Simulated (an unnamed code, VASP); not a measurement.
# WSe2: VASP beside the unnamed code, part 2 of 2

One calculation is typed for both programs; each brings its own data sets. How far apart do they land? Of the first pair: The structure shown is the start of the unnamed-code relaxation below; VASP solves that cell, so the two are compared at the walk's first step.

VASP 6.6.1 and the unnamed code.

So far: The structure; the unnamed code: relaxation, RPBE with D3(BJ); VASP: single point, RPBE with D3(BJ), start cell, pair 1.

### Step 4. Side by side

Known differences besides the potentials themselves: the data sets hold 92 valence electrons in the unnamed code (on its default PAW (the set named soft_2) files) and 36 in VASP; the cutoff is 420 eV in the unnamed code and 520 eV in VASP; the unnamed code makes its cores anew for this functional, VASP keeps those of its PBE data sets. Total energies have different zeros and are not compared.

Forces (eV/Å; atoms numbered as in POSCAR):

| atom | unnamed code x, y, z | VASP x, y, z |
| --- | --- | --- |
| Se1 | 0.000, 0.000, -0.652 | 0.000, 0.000, -0.706 |
| Se2 | 0.000, 0.000, 0.305 | 0.000, 0.000, 0.357 |
| Se3 | 0.000, 0.000, -0.305 | 0.000, 0.000, -0.357 |
| Se4 | 0.000, 0.000, 0.652 | 0.000, 0.000, 0.706 |
| W5 | 0.000, 0.000, -0.064 | 0.000, 0.000, -0.064 |
| W6 | 0.000, 0.000, 0.064 | 0.000, 0.000, 0.064 |

The forces differ by 25 meV/Å r.m.s., which is 9.4 % of the r.m.s. force of 0.265 eV/Å (both taken over all components). Where the cell holds vacuum, a pressure given here is an average over it and none of the material.

### Step 5. The unnamed code: relaxation, RPBE with D3(BJ)

This run makes the geometry at which the two programs are then compared.

The structure compared here is the end of the unnamed-code relaxation.

This is the run of step 2 again, met here at its other cell.

### Step 6. VASP: single point, RPBE with D3(BJ), cell relaxed in part, pair 2

The same cell, functional, mesh and smearing now go to VASP, with its own data sets.

Input file INCAR:

```
SYSTEM = WSe2
PREC = Accurate
ENCUT = 600
EDIFF = 1E-06
NELM = 120
ISMEAR = -1
SIGMA = 0.02
LREAL = .FALSE.
ALGO = Normal
GGA = RP
IVDW = 12
NBANDS = 24
LASPH = .TRUE.
LORBIT = 11
LWAVE = .FALSE.
LCHARG = .FALSE.
ISIF = 2
GGA_COMPAT = .FALSE.
EFERMI = MIDGAP
KPAR = 2
```

Input file POSCAR:

```
WSe2
1.0
    3.0750459298      0.0000000000      0.0000000000
   -1.5375229649      2.6630678930      0.0000000000
    0.0000000000      0.0000000000     25.8312600000
Se W
4 2
Direct
    0.3333333333      0.6666666667      0.6803436248
    0.3333333333      0.6666666667      0.5469276993
    0.6666666667      0.3333333333      0.4530723007
    0.6666666667      0.3333333333      0.3196563752
    0.6666666667      0.3333333333      0.6137097281
    0.3333333333      0.6666666667      0.3862902719
```

Input file KPOINTS:

```
Automatic mesh
0
Gamma
12 12 1
0 0 0
```

The projector-augmented-wave data sets are Se and W (PBE family, release 64).

The run is started by

```bash
$ mpirun -np 2 vasp_std
```

Numbers of over 12 decimals in the logs are rounded to 6 here.

Log:

```text
[banner, memory and clock lines left out]
running    2 mpi-ranks, on    1 nodes
[...]
[... a notice as in an earlier step ...]

 LDA part: xc-table for (Slater+PW92), standard interpolation
 POSCAR, INCAR and KPOINTS ok, starting setup
[...]
entering main loop
       N       E                     dE             d eps       ncg     rms          rms(c)
DAV:   1     0.281589510655E+03    0.28159E+03   -0.15446E+04   912   0.137E+03
DAV:   2    -0.136494569875E+02   -0.29524E+03   -0.28683E+03  1416   0.265E+02
DAV:   3    -0.397262168188E+02   -0.26077E+02   -0.25889E+02  1216   0.825E+01
DAV:   4    -0.403503939991E+02   -0.62418E+00   -0.62158E+00  1304   0.146E+01
[...]
DAV:  21    -0.388461369908E+02   -0.77014E-05   -0.42692E-07   808   0.176E-03    0.299E-04
DAV:  22    -0.388461395908E+02   -0.26000E-05   -0.16181E-07   744   0.106E-03    0.590E-04
DAV:  23    -0.388461402748E+02   -0.68401E-06   -0.60737E-08   704   0.646E-04
   1 F= -.55803364E+02 E0= -.55803364E+02  d E =-.469022E-08
```

Hardware: 2 MPI ranks of AMD EPYC 7R43 (Zen 3), shared host.

From OUTCAR (step 6):

```text
 Edisp (eV)  -16.95722

  Total      -0.22650    -0.22650    -0.12091    -0.00000     0.00000     0.00000
  in kB      -1.71550    -1.71550    -0.91577    -0.00000     0.00000     0.00000
  external pressure =       -1.45 kB  Pullay stress =        0.00 kB

 POSITION                                       TOTAL-FORCE (eV/Angst)
 -----------------------------------------------------------------------------------
     -0.00000      1.77538     17.57413         0.000000     -0.000000     -0.010991
     -0.00000      1.77538     14.12783        -0.000000      0.000000      0.001843
      1.53752      0.88769     11.70343         0.000000     -0.000000     -0.001843
      1.53752      0.88769      8.25713         0.000000     -0.000000      0.010991
      1.53752      0.88769     15.85290        -0.000000     -0.000000      0.001170
     -0.00000      1.77538      9.97836         0.000000     -0.000000     -0.001170
 -----------------------------------------------------------------------------------
    total drift:                                0.000000      0.000000      0.000000

  FREE ENERGIE OF THE ION-ELECTRON SYSTEM (eV)
  ---------------------------------------------------
  free  energy   TOTEN  =       -55.8033642788 eV

  energy  without entropy=      -55.8033642742  energy(sigma->0) =      -55.80336428

[... 1 part as in an earlier step ...]

[... 2 further parts left out ...]
[key lines of the parts left out:]
E-fermi :   1.6933
```

### Step 7. Differences

What differs besides the data sets and the points named for the pairs above, as far as they apply: the data sets hold 92 valence electrons in the unnamed code (on its default PAW (the set named soft_2) files) and 36 in VASP; the cutoff is 420 eV in the unnamed code and 600 eV in VASP; the unnamed code's pressure holds a Pulay correction, VASP's none. Total energies have different zeros and are not compared.

Compared:

| quantity | unnamed code | VASP | difference |
| --- | --- | --- | --- |
| pressure (GPa) | -0.01 | -0.14 | +0.14 |
| gap on the k mesh (eV) | 0.620 | 0.615 | +0.005 |

The largest component of a force difference here is 10 meV/Å. A gap on the mesh is an upper bound, since the band edges may lie between its points; neither run holds spin-orbit coupling, which can move the band edges of a compound of W. Where the cell holds vacuum, a pressure given here is an average over it and none of the material.

### Step 8. Outcome

| Item | Value |
| --- | --- |
| r.m.s. force difference (single point, RPBE with D3(BJ), start cell, pair 1) | 9.4 % of the r.m.s. force |
| difference in gap on the k mesh (single point, RPBE with D3(BJ), cell relaxed in part, pair 2) | 0.0049 eV |

In words: The r.m.s. force difference is 9.4 % of the r.m.s. force (single point, RPBE with D3(BJ), start cell, pair 1), beyond the 3 % picked in this series as the mark of a large difference. The data sets hold unlike numbers of valence electrons (92 in the unnamed code and 36 in VASP), so part of the differences may come from the potentials. What causes the difference of the single point, RPBE with D3(BJ), start cell, pair 1 pair stays open here. Such differences can come from data sets, numerical settings and the points named under the comparisons, not from the functional's error against experiment.

[Lines on the potential files, build, host, timing and source positions are cut from VASP's logs without a mark.]

[Logs are printed without paths, hosts, clocks, repeated set-up lines and the standing remarks that a program may print on its own settings, such as how far it seeks lower states.]

[Hosts, paths, dates, database ids (printed as entryN), source tags and the programs' standing remarks are cut or masked in the printed files.]

[VASP runs that did not converge can be left out without a line of their own.]
